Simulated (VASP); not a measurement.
# Ti6P2O (C2/m) in VASP: single point with PBEsol

Aim: the single point of Ti6P2O with PBEsol.

Program: VASP 6.6.1. These are calculated values, not measurements. Logs are shortened: lines on timing, memory, paths and dates and some standing lists are left out, and cuts for length are marked.

### 1 The cell of the first run

Symmetry: C2/m, No. 12, monoclinic system. Conventional cell: a = 9.840 Å, b = 3.283 Å, c = 7.696 Å, α = 90.00°, β = 91.22°, γ = 90.00°. Ti (site symmetry m) has 1 O at 2.09 Å and 3 P at 2.53 to 3.00 Å and 8 Ti at 2.87 to 3.02 Å within 3.1 Å. Ti (site symmetry m) has 2 O at 2.15 Å and 3 P at 2.51 to 2.57 Å and 8 Ti at 2.79 to 3.05 Å within 3.1 Å. Ti (site symmetry m) has 3 P at 2.47 to 2.57 Å and 11 Ti at 2.84 to 3.35 Å within 3.4 Å. P (site symmetry m) has 9 Ti at 2.47 to 3.00 Å and 1 O at 3.09 Å and 2 P at 3.28 Å within 3.3 Å. O (site symmetry 2/m) has 6 Ti at 2.09 to 2.15 Å within 2.8 Å.

### 2 Single point, PBEsol

Contents of INCAR:

```
  ALGO = Normal
  EDIFF = 1E-7
  ENCUT = 520
  GGA = PS
  ISIF = 2
  ISMEAR = 0
  LASPH = True
  LCHARG = True
  LELF = True
  LREAL = False
  LVHAR = True
  LWAVE = False
  NBANDS = 54
  NELM = 100
  PREC = Accurate
  SIGMA = 0.05
```

Contents of KPOINTS:

```
k-points
0
Gamma
  8 8 4
```

Contents of POSCAR:

```
Ti6P2O
1.0
    0.0000000000     -3.2825766800      0.0000000000
   -4.9201280418      1.6412883400      0.0000000000
    0.1638702609      0.0000000000     -7.6937594868
Ti P O
6 2 1
Direct
    0.5554876400      0.1109752800      0.2400231800
    0.4445123600      0.8890247200      0.7599768200
    0.8623810400      0.7247620800      0.4528760500
    0.1376189600      0.2752379200      0.5471239500
    0.8605580400      0.7211160800      0.0560150100
    0.1394419600      0.2788839200      0.9439849900
    0.2509542300      0.5019084600      0.2487556900
    0.7490457700      0.4980915400      0.7512443100
    0.5000000000      0.0000000000      0.5000000000
```

Potentials or basis: VASP PAW PBE potentials, release 64 (Ti_sv, P, O).

On the command line:

```sh
$ cat potpaw_PBE.64/Ti_sv/POTCAR potpaw_PBE.64/P/POTCAR potpaw_PBE.64/O/POTCAR > POTCAR
$ mpirun -np 1 vasp_std > vasp.out
```

OUTCAR:

```text
EDIFF = 1E-7
   ENCUT = 520
   GGA = PS
   ISIF = 2
   ISMEAR = 0
   LASPH = True
   LREAL = False
   NELM = 100
   PREC = Accurate

 ion  position               nearest neighbor table
   1  0.555  0.111  0.240-   9 2.09   7 2.53   7 2.53   5 2.87   5 2.87
   2  0.445  0.889  0.760-   9 2.09   8 2.53   8 2.53   6 2.87   6 2.87
   3  0.862  0.725  0.453-   9 2.15   9 2.15   7 2.51   7 2.51   8 2.57   4 2.79   4 2.86   4 2.86

   4  0.138  0.275  0.547-   9 2.15   9 2.15   8 2.51   8 2.51   7 2.57   3 2.79   3 2.86   3 2.86

   5  0.861  0.721  0.056-   7 2.47   7 2.47   8 2.57   6 2.84   6 2.84   1 2.87   1 2.87   6 2.89

   6  0.139  0.279  0.944-   8 2.47   8 2.47   7 2.57   5 2.84   5 2.84   2 2.87   2 2.87   5 2.89

   7  0.251  0.502  0.249-   5 2.47   5 2.47   3 2.51   3 2.51   1 2.53   1 2.53   6 2.57   4 2.57

   8  0.749  0.498  0.751-   6 2.47   6 2.47   4 2.51   4 2.51   2 2.53   2 2.53   5 2.57   3 2.57

   9  0.500  0.000  0.500-   1 2.09   2 2.09   4 2.15   3 2.15   4 2.15   3 2.15

  LATTYP: Found a base centered monoclinic cell.
 ALAT       =     9.8402560836
 B/A-ratio  =     0.3335865095
 C/A-ratio  =     0.7820431063
 COS(beta)  =    -0.0212942845

  Lattice vectors:

 A1 = (  -4.9201280418,  -1.6412883400,   0.0000000000)
 A2 = (  -4.9201280418,   1.6412883400,   0.0000000000)
 A3 = (   0.1638702609,   0.0000000000,  -7.6937594868)

Analysis of symmetry for initial positions (statically):
=====================================================================
 Subroutine PRICEL returns:
 Original cell was already a primitive cell.

 Routine SETGRP: Setting up the symmetry group for a
 base centered monoclinic supercell.

 Subroutine GETGRP returns: Found  4 space group operations
 (whereof  4 operations were pure point group operations)
 out of a pool of  4 trial point group operations.

The static configuration has the point symmetry C_2h.

Analysis of symmetry for dynamics (positions and initial velocities):
=====================================================================
 Subroutine PRICEL returns:
 Original cell was already a primitive cell.

 Routine SETGRP: Setting up the symmetry group for a
 base centered monoclinic supercell.

 Subroutine GETGRP returns: Found  4 space group operations
 (whereof  4 operations were pure point group operations)
 out of a pool of  4 trial point group operations.

The dynamic configuration has the point symmetry C_2h.

 Subroutine INISYM returns: Found  4 space group operations
 (whereof  4 operations are pure point group operations),
[... 117 lines left out ...]
   ISYM   =      2    0-nonsym 1-usesym 2-fastsym
   POTIM  = 0.5000    time-step for ionic-motion
   TEBEG  =    0.0;   TEEND  =   0.0 temperature during run
   PSTRESS=    0.0 pullay stress
   NELECT =      88.0000    total number of electrons
   NUPDOWN=      -1.0000    fix difference up-down
   EMIN   =  10.00;   EMAX   =-10.00  energy-range for DOS
   EFERMI =   0.00;   METHOD = LEGACY
   ISMEAR =     0;   SIGMA  =   0.05  broadening in eV -4-tet -1-fermi 0-gaus
   EFERMI_NEDOS =   21; number of points for ismear=-14 and -15
   IALGO  =     38    algorithm
   IMIX   =      4    mixing-type and parameters
     AMIX     =   0.40;   BMIX     =  1.00
     AMIX_MAG =   1.60;   BMIX_MAG =  1.00
  volume/ion in A,a.u.               =      13.81        93.17
  Fermi-wavevector in a.u.,A,eV,Ry     =   1.459237  2.757558 28.971863  2.129372
  Thomas-Fermi vector in A             =   2.575827
   LORBIT       =      0    0 simple, 1 ext, 2 COOP (PROOUT), +10 PAW based schemes
   GGA     = PS    functional components
   LHFCALC =     F    Hartree Fock is set to
   AEXX    =    0.0000 exact exchange contribution
   IVDW    =     0    specifies the selected vdW correction
   LEPSILON=     F    determine dielectric tensor
   LRPA    =     F    only Hartree local field effects (RPA)
 non-spin polarized calculation
 Gauss-broadening in eV      SIGMA  =   0.05
  energy-cutoff  :      520.00
  volume of cell :      124.26
 maximum number of plane-waves:      3366
   NGX = 13   NGY = 19   NGZ = 29

 number of electron      87.9999999 magnetization

 Free energy of the ion-electron system (eV)
  ---------------------------------------------------
  ext. energy  EPLUGINS =         0.00000000
  ---------------------------------------------------
  free energy    TOTEN  =       -79.44019603 eV

  energy without entropy =      -79.43181701  energy(sigma->0) =      -79.43600652

 E-fermi :   9.8155     XC(G=0): -12.2177

 val. band max:        9.8154423841   @ k =   0.0000  -0.1250   0.2500
 cond. band min:       9.8247476030   @ k =   0.1250   0.2500   0.2500
 fundamental gap:      0.0093052189
 Fermi energy:         9.8154879863

 k-point     1 :       0.0000    0.0000    0.0000
  band No.  band energies     occupation
      1     -46.9400      2.00000
      2     -46.8408      2.00000
      3     -46.8096      2.00000
      4     -46.8058      2.00000
      5     -46.4444      2.00000
      6     -46.3719      2.00000
[... 1357 lines left out ...]
     53      11.7957      0.00000
     54      11.9141      0.00000

 [... further k-points ...]

------------------------ aborting loop because EDIFF is reached ----------------------------------------

  FORCE on cell =-STRESS in cart. coord.  units (eV):
  Direction    XX          YY          ZZ          XY          YZ          ZX
  --------------------------------------------------------------------------------------
  -------------------------------------------------------------------------------------
  Total       -3.4601578     -3.4360183     -3.2209276      0.0000000      0.0000000     -0.1051642
  in kB      -44.6145579    -44.3033082    -41.5299732      0.0000000      0.0000000     -1.3559654
  external PRESSURE =     -43.4826131 kB  Pullay stress =       0.0000000 kB

 VOLUME and BASIS-vectors are now :
 -----------------------------------------------------------------------------
  energy-cutoff  :      520.00
  volume of cell :      124.26
      direct lattice vectors                 reciprocal lattice vectors
     0.000000000 -3.282576680  0.000000000    -0.101623372 -0.304638733 -0.002164488
    -4.920128042  1.641288340  0.000000000    -0.203246743  0.000000000 -0.004328976
     0.163870261  0.000000000 -7.693759487     0.000000000  0.000000000 -0.129975469

 POSITION                                       TOTAL-FORCE (eV/Angst)
 -----------------------------------------------------------------------------------
     -0.50668     -1.64129     -1.84668         0.015793      0.000000     -0.158810
     -4.24958      0.00000     -5.84708        -0.015793     -0.000000      0.158810
     -3.49171     -1.64129     -3.48432        -0.201492      0.000000     -0.021386
     -1.26455      0.00000     -4.20944         0.201492      0.000000      0.021386
     -3.53880     -1.64129     -0.43097         0.053727      0.000000      0.004000
     -1.21745      0.00000     -7.26279        -0.053727      0.000000     -0.004000
     -2.42869      0.00000     -1.91387         0.013009     -0.000000      0.062013
     -2.32757     -1.64129     -5.77989        -0.013009      0.000000     -0.062013
      0.08194     -1.64129     -3.84688         0.000000      0.000000      0.000000
 -----------------------------------------------------------------------------------
    total drift:                               -0.000000     -0.000000      0.000000

  FREE ENERGIE OF THE ION-ELECTRON SYSTEM (eV)
  ---------------------------------------------------
  free  energy   TOTEN  =       -79.4401960328 eV

  energy  without entropy=      -79.4318170058  energy(sigma->0) =      -79.43600652
```

Wall time 8.7 min (1 thread of Intel Xeon Platinum 8375C at 2.90GHz (Ice Lake), shared host); peak memory 0.49 GiB.

Results:

* Free energy: -79.4402 eV
* Pressure: -4.3 GPa
* Largest force: 0.203 eV/Å
* Band gap on the k mesh: zero (bands 44 and 45 overlap by 0.77 eV)

Forces in eV/Å, atoms in the order of the input:
```
Ti   0.016  0.000 -0.159
Ti  -0.016  0.000  0.159
Ti  -0.201  0.000 -0.021
Ti   0.201  0.000  0.021
Ti   0.054  0.000  0.004
Ti  -0.054  0.000 -0.004
P    0.013  0.000  0.062
P   -0.013  0.000 -0.062
O    0.000  0.000  0.000
```

Stress tensor (GPa, compression positive):
```
-4.46  0.00 -0.14
 0.00 -4.43  0.00
-0.14  0.00 -4.15
```

Caveat: the cell stands under tension; the PAW data sets were made with another functional, which shifts forces and pressure a little.
